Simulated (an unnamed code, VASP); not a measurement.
## Co: VASP beside the unnamed code

Wanted: the spread between two codes on one cell, functional and k mesh. The cell comes out of the VASP series on this material, whose earlier steps may have relaxed, scaled or displaced it; both programs get it as it stands.

Method: plane waves, with VASP 6.6.1 beside it; relaxation of cell and atoms at LDA, in the unnamed code.

## Step 1: The structure

The structure is hexagonal, space group P6_3/mmc (No. 194). Conventional cell: a = 2.428 Å, b = 2.428 Å, c = 3.908 Å, α = 90.00°, β = 90.00°, γ = 120.00°. Nearest to Co lie 12 Co at 2.41 to 2.43 Å.

As a file:

```cif
data_structure
_symmetry_space_group_name_H-M 'P6_3/mmc'
_symmetry_Int_Tables_number 194
_cell_length_a 2.4281
_cell_length_b 2.4281
_cell_length_c 3.9084
_cell_angle_alpha 90.000
_cell_angle_beta 90.000
_cell_angle_gamma 120.000
_cell_volume 19.96
loop_
_atom_site_label
_atom_site_type_symbol
_atom_site_symmetry_multiplicity
_atom_site_Wyckoff_symbol
_atom_site_fract_x
_atom_site_fract_y
_atom_site_fract_z
_atom_site_occupancy
Co1 Co 2 c 0.33333 0.66667 0.25000 1
```

## Step 2: unnamed code: relaxation of cell and atoms, LDA

The unnamed code runs on its default PAW (the set named soft_2) files.

The relaxed volume is the usual yardstick between codes: its relative difference is about their pressure difference at one cell divided by the bulk modulus.

The input, input.yaml:

```yaml
crystal:
  lattice:
    - [2.4281495574, 0.0, 0.0]
    - [-1.2140747787, 2.1028392011, 0.0]
    - [0.0, 0.0, 3.9084021652]
  atoms:
    - { symbol: Co, position: [0.33333333, 0.66666667, 0.25], spin: 2.0 }
    - { symbol: Co, position: [0.66666667, 0.33333333, 0.75], spin: 2.0 }
hamiltonian:
  xc: lda
  pseudopotentials: { kind: paw }
magnetization:
  spin_polarized: true
kpoints:
  mp_grid: { grid: [16, 16, 8] }
scf:
  occupations: { method: gaussian, width: 0.05 }
relax:
  f_tol: 0.01
  max_steps: 60
  cell: { stress_tol: 0.05 }
output:
  forces: true
  stress: true
  write_density: true
  write_potential: true
  elf: true
  volumetric_format: npy
```

Command:

```
$ dft run input.yaml --threads 4 --pin off --max-ram 9216MiB --backend cpu --events-out ev --progress --plain --runs-dir out
```

Numbers of over 12 decimals in the logs are rounded to 6 here.

What it wrote:

```text
Engine: dft, aarch64-unknown-linux-gnu
Pseudopotentials: kind: paw
Pseudopotential: Co, paw, valence charge 17, recommended cutoff 420 eV (normal), Co.paw
Functional definition: SPW92
  exchange = slater_x
  correlation = pw_c
Crystal: 2 atoms, lattice volume = 19.956 Å³
Basis set: ecut = 420 eV, 391 PW (Γ)
Bands: 23, of which v1, the nominal top of the filled ones, is band 17 counted from 1 (16 counted from 0)
Symmetry: 24 space group operations
Space group: P63/mmc (ITA 194), of the structure as read, at distance tolerance 2.7e-5 Å
Magnetic group: BNS 194.263 (UNI 1493), of the structure as read, at distance tolerance 2.7e-5 Å
k-points: 150 of 2048
Non-local potential: Co, projectors of the file, l = 0: 3, l = 1: 2, l = 2: 3, l = 3: 1
PAW form: soft (Blöchl's): semilocal exchange-correlation on the pseudo side does not see the compensation charge
PAW frozen core: Co, regenerated for the run's functional, and the local potential with it (the file was generated under x = pbe(κ = 0.804, μ = 0.219515), c = pbe(β = 0.066725))
PAW one-centre angular grid: Co, 590 points (default); XC on 64 Gauss nodes
Initial density: superposition of atomic densities (chi_scale 0.1, normalization cell)
Starting moments: Σ|m| = 4 μB on 2 of 2 sites
Initial wavefunctions: pseudopotential atomic-orbital guess
Functional: x = slater, c = lda
SCF iter   1: F=—  HF=-10124.876571 eV  |F-HF|=—  |Δ(HF+E_count)|=         —  Δρ=9.96e-2 (↑8.04e-2 ↓9.96e-2)  dr2=3.52e0  dr2_m=5.41e-2  M=3.440 μB ∫|m|=3.557 μB  β_m=0.30  ethr=3.10e-3  ⟨swp⟩=5.3  Hψ=26036  notcnv=0
Mixer restart at iter 1: flushing history
preconditioner: auto → none  [metal: Δε(μ)=0.005 eV  Ē_g=9.874 eV  σ=0.050 eV  W_gap=0.06  n_scr=2 (ndim 8)  ℏωp=35.3 eV  f_vac=0.000  D(μ)=2.24/eV (n_scr^D=34)  sad-step TF]
SCF iter   2: F=—  HF=-10123.768598 eV  |F-HF|=—  |Δ(HF+E_count)|=    1.11e0  Δρ=3.22e-2 (↑1.66e-2 ↓3.22e-2)  dr2=2.55e-1  dr2_m=3.88e-2  M=3.415 μB ∫|m|=3.561 μB  β_m=0.35  ethr=3.10e-3  ⟨swp⟩=2.8  Hψ=14458  notcnv=0  defer=453
SCF iter   3: F=—  HF=-10124.502234 eV  |F-HF|=—  |Δ(HF+E_count)|=         —  Δρ=2.58e-2 (↑1.48e-2 ↓2.58e-2)  dr2=2.10e-2  dr2_m=6.52e-2  M=3.145 μB ∫|m|=3.303 μB  β_m=0.35  ethr=7.51e-4  ⟨swp⟩=2.1  Hψ=9449  notcnv=0  defer=453
Mixer restart at iter 3: flushing history
SCF iter   4: F=—  HF=-10124.977739 eV  |F-HF|=—  |Δ(HF+E_count)|=   4.76e-1  Δρ=1.81e-2 (↑1.03e-2 ↓1.81e-2)  dr2=1.03e-2  dr2_m=3.39e-2  M=3.123 μB ∫|m|=3.291 μB  β_m=0.66  ethr=6.18e-5  ⟨swp⟩=2.5  Hψ=12567  notcnv=0  defer=455
SCF iter   5: F=—  HF=-10125.511436 eV  |F-HF|=—  |Δ(HF+E_count)|=   5.34e-1  Δρ=1.10e-2 (↑6.07e-3 ↓1.10e-2)  dr2=3.47e-2  dr2_m=1.74e-3  M=3.069 μB ∫|m|=3.260 μB  β_m=0.83  ethr=3.03e-5  ⟨swp⟩=2.5  Hψ=14350  notcnv=0  defer=437
SCF iter   6: F=—  HF=-10125.558232 eV  |F-HF|=—  |Δ(HF+E_count)|=   4.68e-2  Δρ=1.54e-2 (↑1.54e-2 ↓1.10e-2)  dr2=6.89e-2  dr2_m=9.45e-4  M=3.040 μB ∫|m|=3.235 μB  β_m=0.62  ethr=3.03e-5  ⟨swp⟩=2.6  Hψ=14572  notcnv=0  defer=449
SCF iter   7: F=—  HF=-10125.542731 eV  |F-HF|=—  |Δ(HF+E_count)|=   1.55e-2  Δρ=7.70e-3 (↑7.70e-3 ↓5.75e-3)  dr2=1.87e-2  dr2_m=1.79e-4  M=3.042 μB ∫|m|=3.237 μB  β_m=0.81  ethr=3.03e-5  ⟨swp⟩=2.6  Hψ=13774  notcnv=0  defer=447
SCF iter   8: F=—  HF=-10125.538033 eV  |F-HF|=—  |Δ(HF+E_count)|=   4.70e-3  Δρ=1.85e-3 (↑1.85e-3 ↓1.32e-3)  dr2=1.03e-3  dr2_m=1.33e-5  M=3.045 μB ∫|m|=3.239 μB  β_m=0.90  ethr=3.03e-5  ⟨swp⟩=2.0  Hψ=10652  notcnv=0  defer=447
SCF iter   9: F=—  HF=-10125.537788 eV  |F-HF|=—  |Δ(HF+E_count)|=   2.44e-4  Δρ=1.91e-4 (↑1.91e-4 ↓1.06e-4)  dr2=1.07e-5  dr2_m=3.52e-7  M=3.045 μB ∫|m|=3.239 μB  β_m=0.95  ethr=3.02e-6  ⟨swp⟩=2.5  Hψ=11427  notcnv=0  defer=447
SCF iter  10: F=—  HF=-10125.537787 eV  |F-HF|=—  |Δ(HF+E_count)|=   1.47e-6  Δρ=4.24e-5 (↑4.24e-5 ↓2.81e-5)  dr2=6.15e-7  dr2_m=1.30e-8  M=3.045 μB ∫|m|=3.239 μB  β_m=0.98  ethr=3.16e-8  ⟨swp⟩=2.3  Hψ=10385  notcnv=0  defer=447
SCF iter  11: F=—  HF=-10125.537787 eV  |F-HF|=—  |Δ(HF+E_count)|=   7.36e-8  Δρ=5.73e-6 (↑5.73e-6 ↓5.14e-6)  dr2=9.02e-9  dr2_m=6.64e-11  M=3.045 μB ∫|m|=3.239 μB  β_m=0.93  ethr=1.81e-9  ⟨swp⟩=2.2  Hψ=9377  notcnv=0  defer=447
SCF iter  12: F=-10125.537787 eV  HF=-10125.537787 eV  |F-HF|=2.86e-10  |Δ(HF+E_count)|=   1.55e-9  Δρ=1.10e-6 (↑1.10e-6 ↓7.33e-7)  dr2=3.67e-10  dr2_m=2.19e-11  M=3.045 μB ∫|m|=3.239 μB  ethr=2.65e-11  ⟨swp⟩=4.8  Hψ=36514  notcnv=0
SCF 1 converged in 12 iterations: F = -10125.537787 eV  dr2 = 3.67e-10
  greatest PAW one-centre occupation: 1.002 electrons in one spin orbital (limit 2), on the Co atom at site 1 (counted from 0), in its partial waves of l = 1
relax step   1: F+E_penalty+E_count = -10125.53778687 eV  Δ(F+E_penalty+E_count) = +0.000e0 eV  max|allowed force component| = 7.633e-17 eV/Å  Δτ_max = 0.0000 Å  P = +1.083 GPa  Ω = 19.956 Å³  (12 SCF iters, dr2 threshold 1.00e-7 eV, accepted)
[...]
relax step   2: F+E_penalty+E_count = -10125.53791675 eV  Δ(F+E_penalty+E_count) = -1.299e-4 eV  max|allowed force component| = 2.776e-17 eV/Å  Δτ_max = 0.0000 Å  P = +0.536 GPa  Ω = 19.995 Å³  energy of the carried Pulay correction = -7.653e-5 eV  (6 SCF iters, dr2 threshold 2.00e-7 eV, accepted)
[...]
relax step   3: F+E_penalty+E_count = -10125.53791344 eV  Δ(F+E_penalty+E_count) = +3.307e-6 eV  max|allowed force component| = 1.850e-17 eV/Å  Δτ_max = 0.0000 Å  P = -0.002 GPa  Ω = 20.034 Å³  energy of the carried Pulay correction = -1.526e-4 eV  (6 SCF iters, dr2 threshold 2.00e-7 eV, accepted)
[...]
relax step   4: F+E_penalty+E_count = -10125.53805855 eV  Δ(F+E_penalty+E_count) = -1.451e-4 eV  max|allowed force component| = 1.850e-17 eV/Å  Δτ_max = 0.0000 Å  P = +0.016 GPa  Ω = 20.034 Å³  stress off target by 4.88e-2 GPa  SCF on the basis re-selected at this cell (its energy is not comparable with the rows above)  (7 SCF iters)
basis re-selected at this cell: Δ(F+E_penalty+E_count) = -1.451e-4 eV, ΔP = +0.018 GPa vs the last step (what re-selecting the basis moved, of the pressure what is left beyond the Pulay correction that the steps carried, after the strain that the cell walked since its last selection, with what the two solves' SCF thresholds leave and, on support functions, any second-order correction that the steps lacked; it is no m [...]
SCF converged after 7 iterations
Magnetization: 3.0524 μB (18.5262 up, 15.4738 down)
Absolute magnetization: 3.2485 μB (∫|ρ↑−ρ↓|, with the PAW one-centre terms)
Spin contamination: 0.0315 ħ² per cell (⟨S²⟩ above its minimum at these occupations)
Per-site moments (μB) at R_I (Å): [(1.571687, 0.993700), (1.571687, 0.993700)]
Free energy (F): -10125.538059 eV
Harris-Foulkes:  -10125.538059 eV  (|F-HF|=1.46e-11)
Internal energy: -10125.536262 eV  (E = F + TS)
E sigma→0 (E₀):  -10125.537160 eV
Entropy (-TS):   -0.001797 eV (-0.898 meV/atom)
Fermi energy:    20.091257 eV
--- Per-component energies (eV) ---
  E_band       = -434.793274
  E_kinetic    = 912.800922
  E_local      = -5444.452248  (includes V_loc(G=0)·N_el)
  E_nonlocal   = 918.549439
  E_hartree    = 2284.409165
  E_xc         = -317.042412
  E_vxc        = -411.614881  (∫ρ·V_xc dr)
  E_paw        = -2905.219578  (= ΣΔE_a)
  E_vpaw       = -978.895267  (= ΣTr[D̂ρ^β])
  E_aug_tail   = 0.000067  (compensation charges beyond the density's cutoff)
  E_ewald      = -5575.418118
  E_core_change = 0.836501  (= ΣΔE_core)
  E_smearing   = -0.001797  (= −TS)
  E_closure    = 0.000000  (closes the sum)
  Σ components = -10125.538059   (vs F -10125.538059, Δ=0.00e0)
--- Forces (eV/Å), atoms counted from 1 ---
  atom   1  Co     0.00000000     0.00000000     0.00000000
  atom   2  Co    -0.00000000    -0.00000000     0.00000000
  max |Σ_I F_I| component: 9.25e-18 eV/Å
--- Stress (GPa, compression-positive) ---
        0.000199      -0.000000       0.000000
       -0.000000       0.000199       0.000000
        0.000000       0.000000       0.048769
  P = ⅓ Tr σ = 0.0164 GPa (0.164 kbar)
--- Band table (eV; the first three rows and the last of 300) ---
  k-point 0 ↑: bands = [... 13 lower, 17.8338, 17.8338, 18.2222, 18.2222, 19.5161, 19.5161, 19.9141, 27.2245, ... 2 higher]
  k-point 1 ↑: bands = [... 13 lower, 17.7824, 17.7824, 18.3384, 18.3384, 19.3106, 19.5078, 19.5078, 28.1446, ... 2 higher]
  k-point 2 ↑: bands = [... 13 lower, 17.6539, 17.6539, 18.1697, 18.5988, 18.5988, 19.4644, 19.4644, 30.3010, ... 2 higher]
  k-point 149 ↓: bands = [... 13 lower, 18.1508, 19.8061, 19.8061, 21.2463, 21.2463, 26.5217, 26.5217, 29.1325, ... 2 higher]
--- Relaxed structure (3 steps of the walk, 3 accepted, 1 SCFs on fresh bases) ---
  F+E_penalty+E_count = -10125.53805855 eV   max|allowed force component| = 1.850e-17 eV/Å   (the final SCF, on the basis selected at the relaxed cell)
  cell:  # Å, volume = 20.0343 Å³
    - [2.430478, 0.0, 0.0]
    - [-1.215239, 2.104855, 0.0]
    - [0.0, 0.0, 3.916154]
  atoms:
    - { symbol: Co, position: [0.333333, 0.666667, 0.25] }
    - { symbol: Co, position: [0.666667, 0.333333, 0.75] }
```

Elapsed: 10 s, on 4 threads of Arm Neoverse V1, shared host; peak memory 0.41 GiB.

## Step 3: VASP: relaxation of cell and atoms, LDA

The same cell, functional (in two slightly different forms), mesh and smearing now go to VASP, with its own data sets and cutoff.

Lines of VASP's logs that name or quote its potential files are left out.

The input, INCAR:

```
SYSTEM = Co
PREC = Accurate
ENCUT = 500
EDIFF = 1E-07
NELM = 100
ISMEAR = 0
SIGMA = 0.05
LREAL = .FALSE.
ALGO = Normal
GGA = CA
NBANDS = 19
ISPIN = 2
MAGMOM = 2 2
LASPH = .TRUE.
LMAXMIX = 4
LORBIT = 11
LWAVE = .FALSE.
LCHARG = .FALSE.
KPAR = 4
IBRION = 2
NSW = 50
ISIF = 3
EDIFFG = -0.003
```

The input, POSCAR:

```
Co
1.0
    2.4281495574      0.0000000000      0.0000000000
   -1.2140747787      2.1028392011      0.0000000000
    0.0000000000      0.0000000000      3.9084021652
Co
2
Direct
    0.3333333300      0.6666666700      0.2500000000
    0.6666666700      0.3333333300      0.7500000000
```

The input, KPOINTS:

```
Automatic mesh
0
Gamma
16 16 8
0 0 0
```

Potentials, in the order of the species: Co (LDA family, release 64).

Command:

```
$ mpirun -np 4 vasp_std
```

What it wrote:

```text
[banner, memory and clock lines left out]
running    4 mpi-ranks, on    1 nodes
 distrk:  each k-point on    1 cores,    4 groups
 distr:  one band on    1 cores,    1 groups

 POSCAR found type information on POSCAR Co
 POSCAR found :  1 types and       2 ions
 LDA part: xc-table for (Slater(with rela. corr.)+CA(PZ))
 , standard interpolation
 POSCAR, INCAR and KPOINTS ok, starting setup
 FFT: planning ... GRIDC
 FFT: planning ... GRID_SOFT
 FFT: planning ... GRID
 WAVECAR not read
 entering main loop
       N       E                     dE             d eps       ncg     rms          rms(c)
DAV:   1     0.807104840461E+02    0.80710E+02   -0.78728E+03 12008   0.126E+03
DAV:   2    -0.144331187470E+02   -0.95144E+02   -0.85970E+02 11529   0.222E+02
DAV:   3    -0.184688414810E+02   -0.40357E+01   -0.38690E+01 12729   0.568E+01
DAV:   4    -0.185308879603E+02   -0.62046E-01   -0.61983E-01 14114   0.611E+00
DAV:   5    -0.185325983590E+02   -0.17104E-02   -0.17102E-02 13234   0.940E-01    0.168E+01
DAV:   6    -0.166516407923E+02    0.18810E+01   -0.75542E+00 12544   0.595E+01    0.694E+00
DAV:   7    -0.163008364524E+02    0.35080E+00   -0.11437E+00 13348   0.210E+01    0.410E+00
DAV:   8    -0.162706467999E+02    0.30190E-01   -0.12074E-02 17459   0.111E+00    0.191E+00
DAV:   9    -0.162544095420E+02    0.16237E-01   -0.18886E-03 19177   0.853E-01    0.448E-01
DAV:  10    -0.162534350221E+02    0.97452E-03   -0.38982E-04 14831   0.233E-01    0.656E-02
DAV:  11    -0.162534199464E+02    0.15076E-04   -0.16471E-05 14927   0.386E-02    0.350E-02
DAV:  12    -0.162534111090E+02    0.88374E-05   -0.32794E-06 16148   0.193E-02    0.140E-02
DAV:  13    -0.162534115929E+02   -0.48384E-06   -0.95036E-07 15640   0.107E-02    0.490E-03
DAV:  14    -0.162534114582E+02    0.13471E-06   -0.60787E-08  8342   0.401E-03    0.114E-03
DAV:  15    -0.162534114540E+02    0.41791E-08   -0.15541E-08  6237   0.135E-03
   1 F= -.16253411E+02 E0= -.16252425E+02  d E =-.162534E+02  mag=     3.0111
 curvature:   0.00 expect dE= 0.000E+00 dE for cont linesearch  0.000E+00
 trial: gam= 0.00000 g(F)=  0.110E-47 g(S)=  0.169E-05 ort = 0.000E+00 (trialstep = 0.100E+01)
 search vector abs. value=  0.169E-05
 reached required accuracy - stopping structural energy minimisation
```

(Part 1 of 2 ends here.)

[Lines on the potential files, build, host, timing and source positions are cut from VASP's logs without a mark.]

[Logs are printed without paths, hosts, clocks, repeated set-up lines and the standing remarks that a program may print on its own settings, such as how far it seeks lower states.]

[Hosts, paths, dates, database ids (printed as entryN), source tags and the programs' standing remarks are cut or masked in the printed files.]
